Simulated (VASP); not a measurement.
# NaPb7F16 (a cell with a defect) in VASP: electric field gradients with PBE

Aim: the electric field gradients of NaPb7F16 (a cell with a defect) with PBE.

Program: VASP 6.6.1. These are calculated values, not measurements. Logs are shortened: lines on timing, memory, paths and dates and some standing lists are left out, and cuts for length are marked.

### Step 1. The cell of the first run

The cell holds a defect, 24 atoms: a = 6.427 Å, b = 7.636 Å, c = 7.782 Å, α = 90.00°, β = 90.00°, γ = 90.00°.

### Step 2. Electric field gradients, PBE, collinear spin

INCAR

```
PREC     = Accurate       # precision mode
ENCUT    = 520            # plane-wave cutoff, eV
EDIFF    = 1E-8           # SCF threshold, eV
ISMEAR   = -1             # smearing method
SIGMA    = 0.01           # smearing width, eV
LREAL    = Auto         
LASPH    = T              # aspherical terms in the spheres
NELM     = 150            # most SCF steps
ALGO     = Normal         # electronic algorithm
ISIF     = 2              # what is computed and relaxed
LWAVE    = F              # write WAVECAR
LCHARG   = F              # write CHGCAR
ISPIN    = 2              # spin polarisation
MAGMOM   = 0 0 0.24 0 0 0 0 0 0.07 0.07 0.05 0 0 0 0 0 0.07 0.07 0.1 0 0.08 0 0 0 # initial moments
LORBIT   = 11             # projections on sites
NUPDOWN  = 1.0            # fixed moment
GGA      = PE             # functional
LEFG     = T            
NBANDS   = 130            # bands
KPAR     = 2            
NCORE    = 2
```

KPOINTS

```
Automatic mesh
0
Gamma
  2 2 2
```

POSCAR

```
NaPb7F16
1.0
    6.4268900000      0.0000000000      0.0000000000
    0.0000000000      0.0000000000     -7.6357400000
    0.0000000000      7.7819600000      0.0000000000
Pb Na F
7 1 16
Direct
    0.2419652111      0.6106664094      0.3746685101
    0.2419652111      0.6106664094      0.8753314899
    0.7503701312      0.3964892600      0.1250000000
    0.7387897081      0.3820306826      0.6250000000
    0.2586924931      0.0908722099      0.6250000000
    0.7478385656      0.9033753779      0.3668495110
    0.7478385656      0.9033753779      0.8831504890
    0.2548400094      0.0915783830      0.1250000000
   -0.0075620105      0.3582411127      0.3481987318
   -0.0075620105      0.3582411127      0.9018012682
    0.9547876981      0.6494846346      0.1250000000
    0.9914459265      0.6582145227      0.6250000000
    0.4929231676      0.8509191949      0.1250000000
    0.4602662141      0.8209644363      0.6250000000
    0.5508724049      0.1656581370      0.4075983753
    0.5508724049      0.1656581370      0.8424016247
    0.6361098560      0.5603258916      0.3596992912
    0.6361098560      0.5603258916      0.8903007088
    0.3894749379      0.3894010463      0.1250000000
    0.3468610056      0.4342203799      0.6250000000
    0.8342643197      0.0993199830      0.1250000000
    0.8741347371      0.0679271185      0.6250000000
    0.1433685787      0.9353701254      0.3612477695
    0.1433685787      0.9353701254      0.8887522305
```

Potentials or basis: VASP PAW PBE potentials, release 64 (Pb_d, Na_pv, F).

Launch:

```bash
> cat potpaw_PBE.64/Pb_d/POTCAR potpaw_PBE.64/Na_pv/POTCAR potpaw_PBE.64/F/POTCAR > POTCAR
> mpirun -np 4 vasp_std > vasp.out
```

OUTCAR:

```text
PREC = Accurate
   ENCUT = 520
   EDIFF = 1E-8
   ISMEAR = -1
   LREAL = Auto
   LASPH = T
   NELM = 150
   ISIF = 2
   ISPIN = 2
   LORBIT = 11
   NUPDOWN = 1.0
   GGA = PE

 ion  position               nearest neighbor table
   1  0.242  0.611  0.375-  20 2.46   9 2.52  12 2.55  23 2.56  17 2.56  11 2.70  19 2.74  14 2.89
                             6 3.88   2 3.89   2 3.90   6 3.95   3 4.05   4 4.13   3 4.14
   2  0.242  0.611  0.875-  20 2.46  10 2.52  12 2.55  24 2.56  18 2.56  11 2.70  19 2.74  14 2.89
                             7 3.88   1 3.89   1 3.90   7 3.95   3 4.05   4 4.13   3 4.14
   3  0.750  0.396  0.125-  19 2.32  21 2.33  17 2.33  18 2.33  11 2.34  10 2.35   9 2.35   4 3.89
                             4 3.89   2 4.05   1 4.05   1 4.14   2 4.14
   4  0.739  0.382  0.625-  20 2.55  22 2.55  17 2.56  18 2.56  15 2.66  16 2.66  12 2.66  10 2.71
                             9 2.71   5 3.80   3 3.89   3 3.89   5 4.01   1 4.13   2 4.13
   5  0.259  0.091  0.625-  14 2.43  22 2.48  23 2.48  24 2.48  16 2.59  15 2.59  20 2.68   4 3.80
                             7 4.00   6 4.00   4 4.01   6 4.11   7 4.11
   6  0.748  0.903  0.367-  15 2.39  21 2.47  22 2.50  13 2.53  23 2.55  17 2.72  14 2.80  11 3.01
                             7 3.76   1 3.88   1 3.95   5 4.00   7 4.02   5 4.11
   7  0.748  0.903  0.883-  16 2.39  21 2.47  22 2.50  13 2.53  24 2.55  18 2.72  14 2.80  11 3.01
                             6 3.76   2 3.88   2 3.95   5 4.00   6 4.02   5 4.11
   8  0.255  0.092  0.125-  23 2.31  24 2.31
   9  0.992  0.358  0.348-   3 2.35   1 2.52   4 2.71
  10  0.992  0.358  0.902-   3 2.35   2 2.52   4 2.71
  11  0.955  0.649  0.125-   3 2.34   2 2.70   1 2.70   6 3.01   7 3.01
  12  0.991  0.658  0.625-   1 2.55   2 2.55   4 2.66
  13  0.493  0.851  0.125-   6 2.53   7 2.53
  14  0.460  0.821  0.625-   5 2.43   6 2.80   7 2.80   2 2.89   1 2.89
  15  0.551  0.166  0.408-   6 2.39   5 2.59   4 2.66
  16  0.551  0.166  0.842-   7 2.39   5 2.59   4 2.66
  17  0.636  0.560  0.360-   3 2.33   4 2.56   1 2.56   6 2.72
  18  0.636  0.560  0.890-   3 2.33   4 2.56   2 2.56   7 2.72
  19  0.389  0.389  0.125-   3 2.32   2 2.74   1 2.74
  20  0.347  0.434  0.625-   1 2.46   2 2.46   4 2.55   5 2.68
  21  0.834  0.099  0.125-   3 2.33   6 2.47   7 2.47
  22  0.874  0.068  0.625-   5 2.48   6 2.50   7 2.50   4 2.55
  23  0.143  0.935  0.361-   8 2.31   5 2.48   6 2.55   1 2.56
  24  0.143  0.935  0.889-   8 2.31   5 2.48   7 2.55   2 2.56

  LATTYP: Found a simple orthorhombic cell.
 ALAT       =     6.4268900000
 B/A-ratio  =     1.1880925300
 C/A-ratio  =     1.2108438140

  Lattice vectors:

 A1 = (   6.4268900000,   0.0000000000,   0.0000000000)
 A2 = (   0.0000000000,   0.0000000000,  -7.6357400000)
 A3 = (   0.0000000000,   7.7819600000,   0.0000000000)

Analysis of symmetry for initial positions (statically):
=====================================================================
 Subroutine PRICEL returns:
 Original cell was already a primitive cell.

 Routine SETGRP: Setting up the symmetry group for a
 simple orthorhombic supercell.

 Subroutine GETGRP returns: Found  2 space group operations
 (whereof  1 operations were pure point group operations)
 out of a pool of  8 trial point group operations.

The static configuration has the point symmetry C_1 .
 The point group associated with its full space group is C_1h.

Analysis of symmetry for dynamics (positions and initial velocities):
=====================================================================
 Subroutine PRICEL returns:
 Original cell was already a primitive cell.

 Routine SETGRP: Setting up the symmetry group for a
 simple orthorhombic supercell.

 Subroutine GETGRP returns: Found  2 space group operations
 (whereof  1 operations were pure point group operations)
 out of a pool of  8 trial point group operations.

The dynamic configuration has the point symmetry C_1 .
 The point group associated with its full space group is C_1h.

Analysis of structural, dynamic, and magnetic symmetry:
=====================================================================
 Subroutine PRICEL returns:
 Original cell was already a primitive cell.

 Routine SETGRP: Setting up the symmetry group for a
 simple orthorhombic supercell.

[... 177 lines left out ...]

  energy without entropy =     -111.02055664  energy(sigma->0) =     -111.02055664

 E-fermi :   2.2128     XC(G=0):  -9.7565

 val. band max:        2.5599661369   @ k =   0.0000   0.0000   0.0000
 cond. band min:       2.7300567092   @ k =   0.5000   0.5000   0.5000
 fundamental gap:      0.1700905723
 Fermi energy:         2.8817629069

 spin component 1

 k-point     1 :       0.0000    0.0000    0.0000
  band No.  band energies     occupation
      1     -19.5761      1.00000
      2     -19.4354      1.00000
      3     -19.3171      1.00000
      4     -19.1918      1.00000
      5     -19.1612      1.00000
      6     -19.0636      1.00000
[... 973 lines left out ...]
    119       8.8038      0.00000
    120       8.8146      0.00000
 Fermi energy:         2.2127982627

 spin component 2

 k-point     1 :       0.0000    0.0000    0.0000
  band No.  band energies     occupation
      1     -19.4398      1.00000
      2     -19.3187      1.00000
      3     -19.1878      1.00000
      4     -19.1651      1.00000
      5     -19.1533      1.00000
      6     -18.9388      1.00000
[... 973 lines left out ...]
    119       8.8235      0.00000
    120       8.8316      0.00000
 [bands above 120 left out]

------------------------ aborting loop because EDIFF is reached ----------------------------------------

  FORCE on cell =-STRESS in cart. coord.  units (eV):
  Direction    XX          YY          ZZ          XY          YZ          ZX
  --------------------------------------------------------------------------------------
  -------------------------------------------------------------------------------------
  Total        3.1807417      2.3035018      1.5746307      0.0000000      0.0000000      1.5144705
  in kB       13.3443675      9.6640274      6.6061482      0.0000000      0.0000000      6.3537541
  external PRESSURE =       9.8715144 kB  Pullay stress =       0.0000000 kB

 VOLUME and BASIS-vectors are now :
 -----------------------------------------------------------------------------
  energy-cutoff  :      520.00
  volume of cell :      381.89
      direct lattice vectors                 reciprocal lattice vectors
     6.426890000  0.000000000  0.000000000     0.155596253  0.000000000  0.000000000
     0.000000000  0.000000000 -7.635740000     0.000000000  0.000000000 -0.130963076
     0.000000000  7.781960000  0.000000000     0.000000000  0.128502331  0.000000000

 POSITION                                       TOTAL-FORCE (eV/Angst)
 -----------------------------------------------------------------------------------
      1.55508      2.91566     -4.66289        -0.046500     -0.033686      0.000123
      1.55508      6.81179     -4.66289        -0.046500      0.033686      0.000123
      4.82255      0.97274     -3.02749        -0.081334      0.000000     -0.032335
      4.74812      4.86372     -2.91709         0.023464      0.000000      0.014206
      1.66259      4.86372     -0.69388         0.067382      0.000000      0.079527
      4.80628      2.85481     -6.89794        -0.024969      0.022888      0.038407
[... 16 lines left out ...]
      0.92141      2.81122     -7.14224        -0.012017      0.068145      0.040832
      0.92141      6.91623     -7.14224        -0.012017     -0.068145      0.040832
 -----------------------------------------------------------------------------------
    total drift:                                0.027460     -0.000000     -0.002302

  FREE ENERGIE OF THE ION-ELECTRON SYSTEM (eV)
  ---------------------------------------------------
  free  energy   TOTEN  =      -111.0205566377 eV

  energy  without entropy=     -111.0205566377  energy(sigma->0) =     -111.02055664

 Electric field gradients (V/A^2)
---------------------------------------------------------------------
 ion       V_xx      V_yy      V_zz      V_xy      V_xz      V_yz
---------------------------------------------------------------------
   1      -3.279    10.481    -7.202     9.203   -16.375   -33.586
   2      -3.279    10.481    -7.202    -9.203   -16.375    33.586
   3     -43.794    16.329    27.465     0.000   -25.194     0.000
   4      19.104    -9.901    -9.203     0.000     4.333     0.000
   5     -29.778    21.507     8.271    -0.000     3.623     0.000
   6      11.080    28.234   -39.314   -51.381   -38.715    21.248
[... 16 lines left out ...]
  23       1.138    -9.816     8.678    14.672    -6.139   -10.723
  24       1.138    -9.816     8.678   -14.672    -6.139    10.723
---------------------------------------------------------------------

 Electric field gradients after diagonalization (V/A^2)
 (convention: |V_zz| > |V_xx| > |V_yy|)
----------------------------------------------------------------------
 ion       V_xx      V_yy      V_zz     asymmetry (V_yy - V_xx)/ V_zz
----------------------------------------------------------------------
   1     -35.049    -7.887    42.937       0.633
   2     -35.049    -7.887    42.937       0.633
   3      35.472    16.329   -51.802       0.370
   4      -9.901    -9.851    19.753       0.003
   5      21.507     8.613   -30.120       0.428
   6     -60.911   -24.685    85.596       0.423
[... 16 lines left out ...]
  23     -21.087    -0.453    21.540       0.958
  24     -21.087    -0.453    21.540       0.958
----------------------------------------------------------------------

           NMR quadrupolar parameters

 Cq : quadrupolar parameter    Cq=e*Q*V_zz/h
 eta: asymmetry parameters     (V_yy - V_xx)/ V_zz
 Q  : nuclear electric quadrupole moment in mb (millibarn)
----------------------------------------------------------------------
 ion       Cq(MHz)       eta       Q (mb)
----------------------------------------------------------------------
   1       0.104       0.633       1.000
   2       0.104       0.633       1.000
   3      -0.125       0.370       1.000
   4       0.048       0.003       1.000
   5      -0.073       0.428       1.000
   6       0.207       0.423       1.000
[... 16 lines left out ...]
  23       0.052       0.958       1.000
  24       0.052       0.958       1.000
----------------------------------------------------------------------

 total charge

# of ion       s       p       d       tot
------------------------------------------
    1        1.540   0.284   9.862  11.687
    2        1.540   0.284   9.862  11.687
    3        1.288   0.442   9.925  11.654
    4        1.552   0.276   9.863  11.691
    5        1.539   0.310   9.867  11.716
    6        1.535   0.307   9.866  11.708
[... 16 lines left out ...]
   23        1.740   4.332   0.000   6.072
   24        1.740   4.332   0.000   6.072
--------------------------------------------------
tot         38.438  77.282  69.111 184.830

 magnetization (x)

# of ion       s       p       d       tot
------------------------------------------
    1        0.006  -0.000   0.000   0.005
    2        0.006  -0.000   0.000   0.005
    3        0.318   0.002   0.002   0.322
    4        0.004  -0.001  -0.000   0.003
    5        0.001   0.000   0.000   0.001
    6        0.004   0.001   0.000   0.005
[... 16 lines left out ...]
   23        0.000   0.003   0.000   0.003
   24        0.000   0.003   0.000   0.003
--------------------------------------------------
tot          0.355   0.581   0.003   0.938
```

Wall time 9.3 min (4 MPI ranks of Intel Xeon Platinum 8259CL at 2.50GHz (Skylake/Cascade Lake), shared host); peak memory 0.51 GiB.

What came out:

```
Free energy                                           : -111.0206 eV
Pressure                                              : 1.0 GPa
Largest force                                         : 0.301 eV/Å
Net moment                                            : 1.00 μB per cell
Site moments                                          : Pb +0.01, +0.32, +0.00 (each value once); Na -0.00; F +0.08, +0.07, +0.00, +0.01, +0.12 (each value once) μB
Largest electric field gradient by atom               : Pb +42.9, -51.8, +19.8, -30.1, +85.6 (each value once); Na +6.6; F +68.7, +50.5, -25.2, -34.6, +7.2, -26.2, +56.1, +87.5, -17.9, +72.3, +16.7, +21.5 (each value once) V/Å²
Valence electrons inside the program's atomic spheres : Pb 11.69, 11.65, 11.72, 11.71 (each value once); Na 6.01; F 6.05, 6.06, 6.07, 6.08 (each value once)
```

Forces on the atoms (eV/Å):
```
Pb  -0.046 -0.034  0.000
Pb  -0.046  0.034  0.000
Pb  -0.081  0.000 -0.032
Pb   0.023  0.000  0.014
Pb   0.067  0.000  0.080
Pb  -0.025  0.023  0.038
Pb  -0.025 -0.023  0.038
Na   0.047  0.000 -0.076
F    0.172  0.167  0.044
F    0.172 -0.167  0.044
F    0.167  0.000 -0.212
F    0.070  0.000  0.035
F    0.041  0.000 -0.012
F    0.009  0.000 -0.042
F   -0.057  0.023  0.021
F   -0.057 -0.023  0.021
F   -0.084  0.215 -0.144
F   -0.084 -0.215 -0.144
F   -0.283  0.000 -0.010
F   -0.031  0.000  0.007
F    0.122  0.000  0.276
F   -0.047  0.000 -0.028
F   -0.012  0.068  0.041
F   -0.012 -0.068  0.041
```

Electric field gradients, principal values (V/Å²):
```csv
atom,least,middle,greatest (by size)
1 Pb,-7.887,-35.049,42.937
2 Pb,-7.887,-35.049,42.937
3 Pb,16.329,35.472,-51.802
4 Pb,-9.851,-9.901,19.753
5 Pb,8.613,21.507,-30.120
6 Pb,-24.685,-60.911,85.596
7 Pb,-24.685,-60.911,85.596
8 Na,-1.017,-5.546,6.563
9 F,-17.974,-50.681,68.654
10 F,-17.974,-50.681,68.654
11 F,-23.267,-27.264,50.530
12 F,5.955,19.232,-25.187
13 F,12.920,21.662,-34.583
14 F,-2.864,-4.297,7.161
15 F,1.794,24.375,-26.169
16 F,1.794,24.375,-26.169
17 F,-17.368,-38.688,56.056
18 F,-17.368,-38.688,56.056
19 F,-35.715,-51.832,87.547
20 F,8.821,9.075,-17.896
21 F,-14.347,-57.978,72.325
22 F,-3.109,-13.616,16.725
23 F,-0.453,-21.087,21.540
24 F,-0.453,-21.087,21.540
```

Caveat: the k points lie up to 0.49 Å⁻¹ apart; without QUAD_EFG the Cq values of the log hold for a quadrupole moment of 1 mb, not for the nuclei; spin-orbit coupling is left out, which moves the levels of the heavy elements; the total moment is fixed, so each spin has its own Fermi level and the state may be an excited one.
